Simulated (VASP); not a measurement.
# Sr3LiBiO6 (Cc) in VASP: electric field gradients with r2SCAN

Aim: the electric field gradients of Sr3LiBiO6 with r2SCAN.

Program: VASP 6.6.1. These are calculated values, not measurements. Logs are shortened: lines on timing, memory, paths and dates and some standing lists are left out, and cuts for length are marked.

### 1 The cell of the first run

It takes space group Cc (No. 9, monoclinic). The conventional cell has a = 9.669 Å, b = 10.103 Å, c = 6.991 Å, α = 90.00°, β = 93.35°, γ = 90.00°. Li (site symmetry 1) has 6 O at 2.21 to 2.52 Å within 2.9 Å. Sr (site symmetry 1) has 8 O at 2.48 to 3.01 Å within 3.3 Å. Within 3.3 Å of Sr (site symmetry 1) lie 8 O at 2.46 to 3.03 Å. Within 3.3 Å of Sr (site symmetry 1) lie 8 O at 2.47 to 3.05 Å. Bi (site symmetry 1) has 6 O at 2.13 to 2.14 Å within 2.8 Å. O (site symmetry 1) has 1 Bi at 2.14 Å and 1 Li at 2.21 Å and 3 Sr at 2.48 to 2.75 Å within 2.8 Å. O (site symmetry 1) has 1 Bi at 2.13 Å and 3 Sr at 2.46 to 2.69 Å and 1 Li at 2.52 Å within 2.8 Å. Within 2.8 Å of O (site symmetry 1) lie 1 Bi at 2.14 Å and 3 Sr at 2.47 to 2.69 Å and 1 Li at 2.48 Å.

### 2 Electric field gradients, r2SCAN

POSCAR reads:

```
Sr3LiBiO6
1.0
    4.8344650000     -5.0513360000      0.0000000000
    4.8344650000      5.0513360000      0.0000000000
   -0.4083900000      0.0000000000      6.9787450000
Li Sr Bi O
2 6 2 12
Direct
    0.7499500000      0.2280430000      0.2720890000
    0.2280430000      0.7499500000      0.7720890000
    0.7482320000      0.8968700000      0.6032540000
    0.0994330000      0.2502820000      0.9003440000
    0.4009870000      0.5990760000      0.2514310000
    0.8968700000      0.7482320000      0.1032540000
    0.5990760000      0.4009870000      0.7514310000
    0.2502820000      0.0994330000      0.4003440000
    0.0006610000      0.5002960000      0.4990440000
    0.5002960000      0.0006610000      0.9990440000
    0.9167520000      0.2079600000      0.5450280000
    0.0516760000      0.4216370000      0.2084680000
    0.7081920000      0.5488850000      0.4235660000
    0.2079600000      0.9167520000      0.0450280000
    0.5488850000      0.7081920000      0.9235660000
    0.4216370000      0.0516760000      0.7084680000
    0.0765790000      0.7926460000      0.4510180000
    0.9553310000      0.5821430000      0.7921300000
    0.2905770000      0.4479920000      0.5794280000
    0.7926460000      0.0765790000      0.9510180000
    0.4479920000      0.2905770000      0.0794280000
    0.5821430000      0.9553310000      0.2921300000
```

INCAR.step1 reads:

```
SYSTEM = Sr3LiBiO6
  PREC = Accurate
  ENCUT = 520
  ISMEAR = -1
  SIGMA = 0.02
  LREAL = Auto
  LASPH = .TRUE.
  NELM = 100
  NBANDS = 101
  GGA = PE
  ALGO = Normal
  EDIFF = 1E-4
  LWAVE = .TRUE.
  LCHARG = .FALSE.
```

INCAR.step2 reads:

```
SYSTEM = Sr3LiBiO6
  PREC = Accurate
  ENCUT = 520
  EDIFF = 1E-8
  ISMEAR = -1
  SIGMA = 0.02
  LREAL = Auto
  LASPH = .TRUE.
  NELM = 100
  ALGO = Normal
  ISIF = 2
  LWAVE = .FALSE.
  LCHARG = .FALSE.
  METAGGA = R2SCAN
  LMIXTAU = .TRUE.
  LEFG = .TRUE.
  NBANDS = 101
  ISTART = 1
```

KPOINTS reads:

```
Automatic mesh
0
G
  3 3 3
  0 0 0
```

Potentials or basis: VASP PAW PBE potentials, release 64 (Li_sv, Sr_sv, Bi_d, O).

Command:

```bash
$ cat potpaw_PBE.64/Li_sv/POTCAR potpaw_PBE.64/Sr_sv/POTCAR potpaw_PBE.64/Bi_d/POTCAR potpaw_PBE.64/O/POTCAR > POTCAR
$ cp INCAR.step1 INCAR
$ mpirun -np 1 vasp_std > vasp.out
$ cp INCAR.step2 INCAR
$ mpirun -np 1 vasp_std > vasp.out
```

OUTCAR:

```text
SYSTEM = Sr3LiBiO6
   PREC = Accurate
   ENCUT = 520
   EDIFF = 1E-8
   ISMEAR = -1
   LREAL = Auto
   LASPH = .TRUE.
   NELM = 100
   ISIF = 2
   METAGGA = R2SCAN
   ISTART = 1

 ion  position               nearest neighbor table
   1  0.750  0.228  0.272-  22 2.21  11 2.21   9 2.91  10 2.91   3 3.34   4 3.64   5 3.64   6 3.71
                             8 3.72   7 3.72   8 3.73
   2  0.228  0.750  0.772-  18 2.21  14 2.21  10 2.91   9 2.91   6 3.34   8 3.64   7 3.64   3 3.71
                             4 3.72   5 3.72   4 3.73
   3  0.748  0.897  0.603-  22 2.48  11 2.48  16 2.69  17 2.69  13 2.69  20 2.69  15 3.00  18 3.01
                             1 3.34  10 3.39   9 3.42   2 3.71   7 3.77   6 3.80   6 3.80   7 3.83
   4  0.099  0.250  0.900-  20 2.46  12 2.46  21 2.69  18 2.69  14 2.71  11 2.75  19 3.01  16 3.03
                            10 3.43   9 3.43   1 3.64   2 3.72   2 3.73   7 3.80   8 3.81   8 3.81
   5  0.401  0.599  0.251-  13 2.47  21 2.47  15 2.68  19 2.69  12 2.69  22 2.74  14 3.03  17 3.05
                             9 3.41  10 3.44   1 3.64   2 3.72   6 3.77   8 3.80   8 3.81   6 3.83
   6  0.897  0.748  0.103-  18 2.48  14 2.48  12 2.69  20 2.69  15 2.69  17 2.69  13 3.00  22 3.01
                             2 3.34   9 3.39  10 3.42   1 3.71   5 3.77   3 3.80   3 3.80   5 3.83
   7  0.599  0.401  0.751-  15 2.47  19 2.47  13 2.68  21 2.69  16 2.69  18 2.74  11 3.03  20 3.05
                            10 3.41   9 3.44   2 3.64   1 3.72   3 3.77   4 3.80   4 3.81   3 3.83
   8  0.250  0.099  0.400-  17 2.46  16 2.46  19 2.69  22 2.69  11 2.71  14 2.75  21 3.01  12 3.03
                             9 3.43  10 3.43   2 3.64   1 3.72   1 3.73   5 3.80   4 3.81   4 3.81
   9  0.001  0.500  0.499-  12 2.13  17 2.13  19 2.13  13 2.14  11 2.14  18 2.14   1 2.91   2 2.91
                             6 3.39   5 3.41   3 3.42   8 3.43   4 3.43   7 3.44
  10  0.500  0.001  0.999-  16 2.13  20 2.13  21 2.13  15 2.14  14 2.14  22 2.14   2 2.91   1 2.91
                             3 3.39   7 3.41   6 3.42   4 3.43   8 3.43   5 3.44
  11  0.917  0.208  0.545-   9 2.14   1 2.21   3 2.48   8 2.71   4 2.75   7 3.03
  12  0.052  0.422  0.208-   9 2.13   4 2.46   6 2.69   5 2.69   8 3.03
  13  0.708  0.549  0.424-   9 2.14   5 2.47   7 2.68   3 2.69   6 3.00
  14  0.208  0.917  0.045-  10 2.14   2 2.21   6 2.48   4 2.71   8 2.75   5 3.03
  15  0.549  0.708  0.924-  10 2.14   7 2.47   5 2.68   6 2.69   3 3.00
  16  0.422  0.052  0.708-  10 2.13   8 2.46   3 2.69   7 2.69   4 3.03
  17  0.077  0.793  0.451-   9 2.13   8 2.46   3 2.69   6 2.69   5 3.05
  18  0.955  0.582  0.792-   9 2.14   2 2.21   6 2.48   4 2.69   7 2.74   3 3.01
  19  0.291  0.448  0.579-   9 2.13   7 2.47   5 2.69   8 2.69   4 3.01
  20  0.793  0.077  0.951-  10 2.13   4 2.46   6 2.69   3 2.69   7 3.05
  21  0.448  0.291  0.079-  10 2.13   5 2.47   7 2.69   4 2.69   8 3.01
  22  0.582  0.955  0.292-  10 2.14   1 2.21   3 2.48   8 2.69   5 2.74   6 3.01

  LATTYP: Found a base centered monoclinic cell.
 ALAT       =     9.6689300000
 B/A-ratio  =     1.0448593588
 C/A-ratio  =     0.7230049342
 COS(beta)  =    -0.0584191753

  Lattice vectors:

 A1 = (   4.8344650000,  -5.0513360000,   0.0000000000)
 A2 = (   4.8344650000,   5.0513360000,   0.0000000000)
 A3 = (  -0.4083900000,   0.0000000000,   6.9787450000)

Analysis of symmetry for initial positions (statically):
=====================================================================
 Subroutine PRICEL returns:
 Original cell was already a primitive cell.

 Routine SETGRP: Setting up the symmetry group for a
 base centered monoclinic supercell.

 Subroutine GETGRP returns: Found  2 space group operations
 (whereof  1 operations were pure point group operations)
 out of a pool of  4 trial point group operations.

The static configuration has the point symmetry C_1 .
 The point group associated with its full space group is C_1h.

Analysis of symmetry for dynamics (positions and initial velocities):
=====================================================================
 Subroutine PRICEL returns:
 Original cell was already a primitive cell.

 Routine SETGRP: Setting up the symmetry group for a
 base centered monoclinic supercell.

 Subroutine GETGRP returns: Found  2 space group operations
 (whereof  1 operations were pure point group operations)
 out of a pool of  4 trial point group operations.

The dynamic configuration has the point symmetry C_1 .
 The point group associated with its full space group is C_1h.

 Subroutine INISYM returns: Found  2 space group operations
 (whereof  1 operations are pure point group operations),
 and found     1 'primitive' translations

----------------------------------------------------------------------------------------

                                     Primitive cell

  volume of cell :     340.8490

  direct lattice vectors                    reciprocal lattice vectors
     4.834465000 -5.051336000  0.000000000     0.103424060 -0.098983714  0.006052285
     4.834465000  5.051336000  0.000000000     0.103424060  0.098983714  0.006052285
[... 116 lines left out ...]
   ISIF   =      2    stress and relaxation
   ISYM   =      2    0-nonsym 1-usesym 2-fastsym
   POTIM  = 0.5000    time-step for ionic-motion
   TEBEG  =    0.0;   TEEND  =   0.0 temperature during run
   PSTRESS=    0.0 pullay stress
   NELECT =     168.0000    total number of electrons
   NUPDOWN=      -1.0000    fix difference up-down
   EMIN   =  10.00;   EMAX   =-10.00  energy-range for DOS
   EFERMI =   0.00;   METHOD = LEGACY
   ISMEAR =    -1;   SIGMA  =   0.02  broadening in eV -4-tet -1-fermi 0-gaus
   EFERMI_NEDOS =   21; number of points for ismear=-14 and -15
   IALGO  =     38    algorithm
   IMIX   =      4    mixing-type and parameters
     AMIX     =   0.40;   BMIX     =  1.00
     AMIX_MAG =   1.60;   BMIX_MAG =  1.00
  volume/ion in A,a.u.               =      15.49       104.55
  Fermi-wavevector in a.u.,A,eV,Ry     =   1.293175  2.443746 22.753040  1.672301
  Thomas-Fermi vector in A             =   2.424837
   LORBIT       =      0    0 simple, 1 ext, 2 COOP (PROOUT), +10 PAW based schemes
   METAGGA = R2SCAN    functional components
   LHFCALC =     F    Hartree Fock is set to
   AEXX    =    0.0000 exact exchange contribution
   IVDW    =     0    specifies the selected vdW correction
   LEPSILON=     F    determine dielectric tensor
   LRPA    =     F    only Hartree local field effects (RPA)
 non-spin polarized calculation
  energy-cutoff  :      520.00
  volume of cell :      340.85
 maximum number of plane-waves:      9209
 NGX is ok and might be reduce to    54
   NGX = 25   NGY = 25   NGZ = 25

 number of electron     167.9999961 magnetization

 Free energy of the ion-electron system (eV)
  ---------------------------------------------------
  ext. energy  EPLUGINS =         0.00000000
  ---------------------------------------------------
  free energy    TOTEN  =      -335.93665529 eV

  energy without entropy =     -335.93665529  energy(sigma->0) =     -335.93665529

 E-fermi :   2.2586     XC(G=0): -10.4814

 val. band max:        1.7410847671   @ k =   0.3333   0.3333   0.0000
 cond. band min:       4.0951431396   @ k =   0.0000   0.0000   0.0000
 fundamental gap:      2.3540583725
 Fermi energy:         2.2586363926

 k-point     1 :       0.0000    0.0000    0.0000
  band No.  band energies     occupation
      1     -43.5491      2.00000
      2     -43.5491      2.00000
      3     -31.7716      2.00000
      4     -31.7283      2.00000
      5     -31.7260      2.00000
      6     -31.7180      2.00000
[... 979 lines left out ...]
     95       9.0274      0.00000
     96       9.0497      0.00000
 [bands above 96 left out]

------------------------ aborting loop because EDIFF is reached ----------------------------------------

  FORCE on cell =-STRESS in cart. coord.  units (eV):
  Direction    XX          YY          ZZ          XY          YZ          ZX
  --------------------------------------------------------------------------------------
  -------------------------------------------------------------------------------------
  Total       -8.4606071     -8.3954935     -8.3889347      0.0000000      0.0000000     -0.3003161
  in kB      -39.7694976    -39.4634280    -39.4325983      0.0000000      0.0000000     -1.4116504
  external PRESSURE =     -39.5551746 kB  Pullay stress =       0.0000000 kB

 VOLUME and BASIS-vectors are now :
 -----------------------------------------------------------------------------
  energy-cutoff  :      520.00
  volume of cell :      340.85
      direct lattice vectors                 reciprocal lattice vectors
     4.834465000 -5.051336000  0.000000000     0.103424060 -0.098983714  0.006052285
     4.834465000  5.051336000  0.000000000     0.103424060  0.098983714  0.006052285
    -0.408390000  0.000000000  6.978745000     0.000000000  0.000000000  0.143292240

 POSITION                                       TOTAL-FORCE (eV/Angst)
 -----------------------------------------------------------------------------------
      4.61695     -2.63633      1.89884        -0.002015      0.007723     -0.002775
      4.41276      2.63633      5.38821        -0.002015     -0.007723     -0.002775
      7.70683      0.75082      4.20996         0.019243      0.023308     -0.002431
      1.32299      0.76199      6.28327        -0.007246      0.012766      0.021886
      4.73209      1.00061      1.75467        -0.023448     -0.028001     -0.000048
      7.91102     -0.75082      0.72058         0.019243     -0.023308     -0.002431
[... 14 lines left out ...]
      3.53815     -0.79516      0.55431        -0.236409     -0.280636     -0.144270
      7.31356      1.88510      2.03870         0.015497      0.144980     -0.306753
 -----------------------------------------------------------------------------------
    total drift:                               -0.030073     -0.000000     -0.005022

  FREE ENERGIE OF THE ION-ELECTRON SYSTEM (eV)
  ---------------------------------------------------
  free  energy   TOTEN  =      -335.9366552941 eV

  energy  without entropy=     -335.9366552941  energy(sigma->0) =     -335.93665529

 Electric field gradients (V/A^2)
---------------------------------------------------------------------
 ion       V_xx      V_yy      V_zz      V_xy      V_xz      V_yz
---------------------------------------------------------------------
   1      -0.090     0.215    -0.125    -0.200     0.181     0.368
   2      -0.090     0.215    -0.125     0.200     0.181    -0.368
   3      14.456    -3.125   -11.331   -15.212   -10.093   -21.226
   4       4.556     1.253    -5.809    15.209    -8.895    15.280
   5     -28.931    13.205    15.726     3.995     6.267     2.889
   6      14.456    -3.125   -11.331    15.212   -10.093    21.226
[... 14 lines left out ...]
  21      -9.641    43.111   -33.470    58.552    18.845    24.588
  22     -37.499   -34.594    72.093    -3.584     5.314   -35.662
---------------------------------------------------------------------

 Electric field gradients after diagonalization (V/A^2)
 (convention: |V_zz| > |V_xx| > |V_yy|)
----------------------------------------------------------------------
 ion       V_xx      V_yy      V_zz     asymmetry (V_yy - V_xx)/ V_zz
----------------------------------------------------------------------
   1       0.461     0.058    -0.519       0.775
   2       0.461     0.058    -0.519       0.775
   3      23.417    11.662   -35.079       0.335
   4      19.042     7.800   -26.841       0.419
   5      18.775    11.314   -30.089       0.248
   6      23.417    11.662   -35.079       0.335
[... 14 lines left out ...]
  21     -48.308   -40.450    88.757       0.089
  22     -45.858   -37.369    83.227       0.102
----------------------------------------------------------------------

           NMR quadrupolar parameters

 Cq : quadrupolar parameter    Cq=e*Q*V_zz/h
 eta: asymmetry parameters     (V_yy - V_xx)/ V_zz
 Q  : nuclear electric quadrupole moment in mb (millibarn)
----------------------------------------------------------------------
 ion       Cq(MHz)       eta       Q (mb)
----------------------------------------------------------------------
   1      -0.001       0.775       1.000
   2      -0.001       0.775       1.000
   3      -0.085       0.335       1.000
   4      -0.065       0.419       1.000
   5      -0.073       0.248       1.000
   6      -0.085       0.335       1.000
[... 14 lines left out ...]
  21       0.215       0.089       1.000
  22       0.201       0.102       1.000
----------------------------------------------------------------------
```

It took 38 min on 1 thread of Intel Xeon Platinum 8259CL at 2.50GHz (Skylake/Cascade Lake), shared host; peak memory 0.57 GiB.

What came out:

* Free energy: -335.9367 eV
* Largest force: 0.394 eV/Å
* Band gap on the k mesh: 2.35 eV, indirect (least direct gap 2.54 eV)

Forces in eV/Å, atoms in the order of the input:
```
Li  -0.002  0.008 -0.003
Li  -0.002 -0.008 -0.003
Sr   0.019  0.023 -0.002
Sr  -0.007  0.013  0.022
Sr  -0.023 -0.028  0.000
Sr   0.019 -0.023 -0.002
Sr  -0.023  0.028  0.000
Sr  -0.007 -0.013  0.022
Bi   0.012 -0.022 -0.015
Bi   0.012  0.022 -0.015
O    0.276  0.180 -0.097
O    0.067  0.145  0.350
O    0.200 -0.258  0.153
O    0.276 -0.180 -0.097
O    0.200  0.258  0.153
O    0.067 -0.145  0.350
O   -0.321 -0.134  0.043
O    0.015 -0.145 -0.307
O   -0.236  0.281 -0.144
O   -0.321  0.134  0.043
O   -0.236 -0.281 -0.144
O    0.015  0.145 -0.307
```

Electric field gradients, principal values (V/Å²):
```csv
atom,least,middle,greatest (by size)
1 Li,0.058,0.461,-0.519
2 Li,0.058,0.461,-0.519
3 Sr,11.662,23.417,-35.079
4 Sr,7.800,19.042,-26.841
5 Sr,11.314,18.775,-30.089
6 Sr,11.662,23.417,-35.079
7 Sr,11.314,18.775,-30.089
8 Sr,7.800,19.042,-26.841
9 Bi,4.334,5.508,-9.842
10 Bi,4.334,5.508,-9.842
11 O,-38.803,-45.470,84.273
12 O,-39.040,-48.782,87.823
13 O,-39.890,-46.642,86.532
14 O,-38.803,-45.470,84.273
15 O,-39.890,-46.642,86.532
16 O,-39.040,-48.782,87.823
17 O,-40.133,-46.560,86.693
18 O,-37.369,-45.858,83.227
19 O,-40.450,-48.308,88.757
20 O,-40.133,-46.560,86.693
21 O,-40.450,-48.308,88.757
22 O,-37.369,-45.858,83.227
```

Caveat: the cutoff is under 1.25 times the usual one of these potentials, so pressure, stress and relaxed cells hold a basis-set (Pulay) error; without QUAD_EFG the Cq values of the log hold for a quadrupole moment of 1 mb, not for the nuclei; the PAW data sets were made with another functional, which shifts forces and pressure a little; spin-orbit coupling is left out, which moves the levels of the heavy elements.
